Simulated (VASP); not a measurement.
# TiPd (Pm-3m) in VASP: notebook, part 3 of 3

VASP 6.6.1. The steps go on from the part before.

### Step 5. Single point, PBEsol

This run uses another cell than the first one, of 17.04 Å³/atom, 1.060 times its volume.

Input file INCAR:

```
PREC = Accurate ; ENCUT = 520
EDIFF = 1E-7 ; ISMEAR = -1
SIGMA = 0.1 ; LREAL = F
LASPH = T ; NELM = 60
ALGO = Normal ; ISIF = 2
LWAVE = F ; LCHARG = F
GGA = PS ; NBANDS = 18
```

Input file KPOINTS:

```
regular mesh
0
Gamma
  9 9 9
```

Input file POSCAR:

```
TiPd
1.0
    3.2423687753      0.0000000000      0.0000000000
    0.0000000000      3.2423687753      0.0000000000
    0.0000000000      0.0000000000      3.2423687753
Ti Pd
1 1
Direct
    0.5000000000      0.5000000000      0.5000000000
    0.0000000000      0.0000000000      0.0000000000
```

Potentials or basis: VASP PAW PBE potentials, release 64 (Ti_sv, Pd).

Command:

```console
cat potpaw_PBE.64/Ti_sv/POTCAR potpaw_PBE.64/Pd/POTCAR > POTCAR
mpirun -np 1 vasp_std > vasp.out
```

OUTCAR:

```text
PREC = Accurate
   ENCUT = 520
   EDIFF = 1E-7
   ISMEAR = -1
   LREAL = F
   LASPH = T
   NELM = 60
   ISIF = 2
   GGA = PS

 ion  position               nearest neighbor table
   1  0.500  0.500  0.500-   2 2.81   2 2.81   2 2.81   2 2.81   2 2.81   2 2.81   2 2.81   2 2.81

   2  0.000  0.000  0.000-   1 2.81   1 2.81   1 2.81   1 2.81   1 2.81   1 2.81   1 2.81   1 2.81

  LATTYP: Found a simple cubic cell.
 ALAT       =     3.2423687753

  Lattice vectors:

 A1 = (   3.2423687753,   0.0000000000,   0.0000000000)
 A2 = (   0.0000000000,   3.2423687753,   0.0000000000)
 A3 = (   0.0000000000,   0.0000000000,   3.2423687753)

Analysis of symmetry for initial positions (statically):
=====================================================================
 Subroutine PRICEL returns:
 Original cell was already a primitive cell.

 Routine SETGRP: Setting up the symmetry group for a
 simple cubic supercell.

 Subroutine GETGRP returns: Found 48 space group operations
[... 9 lines left out ...]

 Routine SETGRP: Setting up the symmetry group for a
 simple cubic supercell.

 Subroutine GETGRP returns: Found 48 space group operations
[... 11 lines left out ...]
                                     Primitive cell

  volume of cell :      34.0869

  direct lattice vectors                    reciprocal lattice vectors
     3.242368775  0.000000000  0.000000000     0.308416491  0.000000000  0.000000000
     0.000000000  3.242368775  0.000000000     0.000000000  0.308416491  0.000000000
     0.000000000  0.000000000  3.242368775     0.000000000  0.000000000  0.308416491

  length of vectors
     3.242368775  3.242368775  3.242368775     0.308416491  0.308416491  0.308416491

  position of ions in fractional coordinates (direct lattice)
     0.500000000  0.500000000  0.500000000
     0.000000000  0.000000000  0.000000000

  ion indices of the primitive-cell ions
   primitive index   ion index
                 1           1
                 2           2

----------------------------------------------------------------------------------------

 KPOINTS: regular mesh

Automatic generation of k-mesh.
 Grid dimensions read from file:
 generate k-points for:    9    9    9

 Generating k-lattice:

  Cartesian coordinates                     Fractional coordinates (reciprocal lattice)
     0.034268499  0.000000000  0.000000000     0.111111111  0.000000000  0.000000000
     0.000000000  0.034268499  0.000000000     0.000000000  0.111111111  0.000000000
     0.000000000  0.000000000  0.034268499     0.000000000  0.000000000  0.111111111

  Length of vectors
     0.034268499  0.034268499  0.034268499

  Shift w.r.t. Gamma in fractional coordinates (k-lattice)
     0.000000000  0.000000000  0.000000000

 Subroutine IBZKPT returns following result:
 ===========================================

 Found     35 irreducible k-points:

 Following reciprocal coordinates:
            Coordinates               Weight
  0.000000  0.000000  0.000000      1.000000
  0.111111  0.000000  0.000000      6.000000
  0.222222  0.000000  0.000000      6.000000
  0.333333  0.000000  0.000000      6.000000
  0.444444  0.000000  0.000000      6.000000
  0.111111  0.111111  0.000000     12.000000
[... 16 lines left out ...]
  0.333333  0.333333  0.111111     24.000000
  0.444444  0.333333  0.111111     48.000000
 [... further k-points ...]
   k-points           NKPTS =     35   k-points in BZ     NKDIM =     35   number of bands    NBANDS=     18
   number of dos      NEDOS =    301   number of ions     NIONS =      2
   total plane-waves  NPLWV =  13824
   dimension x,y,z NGX =    24 NGY =   24 NGZ =   24
   dimension x,y,z NGXF=    48 NGYF=   48 NGZF=   48
   ions per type =               1   1
   NGX,Y,Z   is equivalent  to a cutoff of  12.31, 12.31, 12.31 a.u.
   NGXF,Y,Z  is equivalent  to a cutoff of  24.61, 24.61, 24.61 a.u.
 SYSTEM =  unknown system
   PREC   = accura    normal or accurate (medium, high low for compatibility)
   ISTART =      0    job   : 0-new  1-cont  2-samecut
   ICHARG =      2    charge: 1-file 2-atom 10-const
   ISPIN  =      1    spin polarized calculation?
   LNONCOLLINEAR =      F non collinear calculations
   LSORBIT =      F    spin-orbit coupling
   LASPH  =      T    aspherical Exc in radial PAW
   ENCUT  =  520.0 eV  38.22 Ry    6.18 a.u.   6.03  6.03  6.03*2*pi/ulx,y,z
   NELM   =     60;   NELMIN=  2; NELMDL= -5     # of ELM steps
   EDIFF  = 0.1E-06   stopping-criterion for ELM
   LREAL  =      F    real-space projection
   EDIFFG = 0.1E-05   stopping-criterion for IOM
   NSW    =      0    number of steps for IOM
   IBRION =     -1    ionic relax: 0-MD 1-quasi-New 2-CG
   NFREE  =      0    steps in history (QN), initial steepest desc. (CG)
   ISIF   =      2    stress and relaxation
   ISYM   =      2    0-nonsym 1-usesym 2-fastsym
   POTIM  = 0.5000    time-step for ionic-motion
   TEBEG  =    0.0;   TEEND  =   0.0 temperature during run
   PSTRESS=    0.0 pullay stress
   NELECT =      22.0000    total number of electrons
   NUPDOWN=      -1.0000    fix difference up-down
   EMIN   =  10.00;   EMAX   =-10.00  energy-range for DOS
   EFERMI =   0.00;   METHOD = LEGACY
   ISMEAR =    -1;   SIGMA  =   0.10  broadening in eV -4-tet -1-fermi 0-gaus
   EFERMI_NEDOS =   21; number of points for ismear=-14 and -15
   IALGO  =     38    algorithm
   IMIX   =      4    mixing-type and parameters
     AMIX     =   0.40;   BMIX     =  1.00
     AMIX_MAG =   1.60;   BMIX_MAG =  1.00
  volume/ion in A,a.u.               =      17.04       115.01
  Fermi-wavevector in a.u.,A,eV,Ry     =   1.414773  2.673533 27.233171  2.001582
  Thomas-Fermi vector in A             =   2.536280
   LORBIT       =      0    0 simple, 1 ext, 2 COOP (PROOUT), +10 PAW based schemes
   GGA     = PS    functional components
   LHFCALC =     F    Hartree Fock is set to
   AEXX    =    0.0000 exact exchange contribution
   IVDW    =     0    specifies the selected vdW correction
   LEPSILON=     F    determine dielectric tensor
   LRPA    =     F    only Hartree local field effects (RPA)
 non-spin polarized calculation
  energy-cutoff  :      520.00
  volume of cell :       34.09
 maximum number of plane-waves:       931
   NGX = 13   NGY = 13   NGZ = 13

 number of electron      21.9999998 magnetization

 Free energy of the ion-electron system (eV)
  ---------------------------------------------------
  ext. energy  EPLUGINS =         0.00000000
  ---------------------------------------------------
  free energy    TOTEN  =       -15.15074247 eV

  energy without entropy =      -15.03682393  energy(sigma->0) =      -15.09378320

 E-fermi :   8.7216     XC(G=0): -12.1268

 val. band max:        8.7066941981   @ k =   0.3333   0.3333   0.0000
 cond. band min:       8.7275643208   @ k =   0.4444   0.2222   0.0000
 fundamental gap:      0.0208701228
 Fermi energy:         8.7216111349

 k-point     1 :       0.0000    0.0000    0.0000
  band No.  band energies     occupation
      1     -48.6845      2.00000
      2     -24.9372      2.00000
      3     -24.9372      2.00000
      4     -24.9372      2.00000
      5       1.6937      2.00000
      6       4.0017      2.00000
[... 10 lines left out ...]
     17      16.3127      0.00000
     18      16.3127      0.00000

 k-point     2 :       0.1111    0.0000    0.0000
  band No.  band energies     occupation
      1     -48.6832      2.00000
      2     -24.9524      2.00000
      3     -24.9363      2.00000
      4     -24.9363      2.00000
      5       1.9040      2.00000
      6       4.0775      2.00000
[... 10 lines left out ...]
     17      16.8309      0.00000
     18      16.8309      0.00000

 k-point     3 :       0.2222    0.0000    0.0000
  band No.  band energies     occupation
      1     -48.6799      2.00000
      2     -24.9906      2.00000
      3     -24.9340      2.00000
      4     -24.9340      2.00000
      5       2.5004      2.00000
      6       4.2862      2.00000
[... 412 lines left out ...]
 k-point    23 :       0.3333    0.3333    0.1111
  band No.  band energies     occupation
      1     -48.6673      2.00000
      2     -25.0219      2.00000
      3     -25.0182      2.00000
      4     -24.9373      2.00000
      5       4.0675      2.00000
      6       4.4896      2.00000
[... 10 lines left out ...]
     17      15.6307      0.00000
     18      19.1902      0.00000

 k-point    24 :       0.4444    0.3333    0.1111
  band No.  band energies     occupation
      1     -48.6651      2.00000
      2     -25.0462      2.00000
      3     -25.0166      2.00000
      4     -24.9349      2.00000
      5       4.0839      2.00000
      6       4.3869      2.00000
[... 10 lines left out ...]
     17      16.1589      0.00000
     18      17.6504      0.00000

 [... further k-points ...]
[... 5 lines left out ...]
  --------------------------------------------------------------------------------------
  -------------------------------------------------------------------------------------
  Total       -2.9332740     -2.9332740     -2.9332740      0.0000000      0.0000000     -0.0000000
  in kB     -137.8719711   -137.8719711   -137.8719711      0.0000000      0.0000000     -0.0000000
  external PRESSURE =    -137.8719711 kB  Pullay stress =       0.0000000 kB

 VOLUME and BASIS-vectors are now :
 -----------------------------------------------------------------------------
  energy-cutoff  :      520.00
  volume of cell :       34.09
      direct lattice vectors                 reciprocal lattice vectors
     3.242368775  0.000000000  0.000000000     0.308416491  0.000000000  0.000000000
     0.000000000  3.242368775  0.000000000     0.000000000  0.308416491  0.000000000
     0.000000000  0.000000000  3.242368775     0.000000000  0.000000000  0.308416491

 POSITION                                       TOTAL-FORCE (eV/Angst)
 -----------------------------------------------------------------------------------
      1.62118      1.62118      1.62118         0.000000      0.000000      0.000000
      0.00000      0.00000      0.00000         0.000000      0.000000      0.000000
 -----------------------------------------------------------------------------------
    total drift:                                0.000000      0.000000     -0.000000

  FREE ENERGIE OF THE ION-ELECTRON SYSTEM (eV)
  ---------------------------------------------------
  free  energy   TOTEN  =       -15.1507424727 eV

  energy  without entropy=      -15.0368239333  energy(sigma->0) =      -15.09378320
```

OSZICAR:

```text
N       E                     dE             d eps       ncg     rms          rms(c)
DAV:   1     0.192990905768E+03    0.19299E+03   -0.11138E+04  1260   0.137E+03
DAV:   2    -0.345567676100E+01   -0.19645E+03   -0.19034E+03  1322   0.361E+02
DAV:   3    -0.171222985120E+02   -0.13667E+02   -0.13505E+02  1872   0.898E+01
DAV:   4    -0.177300943541E+02   -0.60780E+00   -0.60404E+00  1566   0.150E+01
DAV:   5    -0.177477489075E+02   -0.17655E-01   -0.17649E-01  1484   0.251E+00    0.106E+01
DAV:   6    -0.160483611541E+02    0.16994E+01   -0.16490E+01  1328   0.341E+01    0.946E+00
DAV:   7    -0.154466470036E+02    0.60171E+00   -0.11535E+01  1354   0.255E+01    0.373E+00
DAV:   8    -0.151564962375E+02    0.29015E+00   -0.85212E-01  1358   0.813E+00    0.955E-01
DAV:   9    -0.151563866376E+02    0.10960E-03   -0.12134E-01  1432   0.271E+00    0.763E-01
DAV:  10    -0.151511026482E+02    0.52840E-02   -0.27710E-02  1388   0.152E+00    0.178E-01
DAV:  11    -0.151508275527E+02    0.27510E-03   -0.13817E-03  1398   0.280E-01    0.981E-02
DAV:  12    -0.151507524890E+02    0.75064E-04   -0.31346E-04  1322   0.172E-01    0.253E-02
DAV:  13    -0.151507429866E+02    0.95024E-05   -0.26996E-05  1412   0.386E-02    0.929E-03
DAV:  14    -0.151507428616E+02    0.12500E-06   -0.63783E-06  1516   0.157E-02    0.521E-03
DAV:  15    -0.151507424616E+02    0.40001E-06   -0.12357E-06  1336   0.115E-02    0.330E-04
DAV:  16    -0.151507424727E+02   -0.11095E-07   -0.19687E-08   698   0.136E-03
   1 F= -.15150742E+02 E0= -.15093783E+02  d E =-.113919E+00
```

It took 11 s on 1 thread of Intel Xeon 6975P-C, shared host; peak memory 0.15 GiB.

Results:

```yaml
Free_energy: -15.1507 eV
Pressure: -13.8 GPa
Band_gap_on_the_k_mesh: zero (band 11 reaches 9.13 eV, above the bottom of band 12 at 7.57 eV)
```

Levels at points of the mesh, in eV from the Fermi level:
| k point | band 7 | band 8 | band 9 | band 10 | band 11 | band 12 | band 13 | band 14 | band 15 | band 16 |
| --- | --- | --- | --- | --- | --- | --- | --- | --- | --- | --- |
| (0.00, 0.00, 0.00) | -4.72 | -2.83 | -2.83 | -2.83 | 0.41 | 0.41 | 1.94 | 1.94 | 1.94 | 7.59 |

Caveat: the PAW data sets were made with another functional, which shifts forces and pressure a little.

### Step 6. Summary

```tsv
cell	gap on the mesh (eV)	pressure (GPa)
a = 3.180 Å, 2 atoms	none	-6.9
a = 3.201 Å, 2 atoms	none	-9.5
a = 3.222 Å, 2 atoms	none	-11.7
a = 3.242 Å, 2 atoms	none	-13.8
```

Alike in all rows: task single point; level PBEsol; potentials or basis VASP PAW PBE potentials, release 64 (Ti_sv, Pd); no spin polarisation; k mesh 9 × 9 × 9; cutoff (eV) 520; smearing fermi-dirac 0.1 eV.

Caveats: the PAW data sets were made with another functional, which shifts forces and pressure a little.

Absolute energies hang on the potentials; compare differences alone.
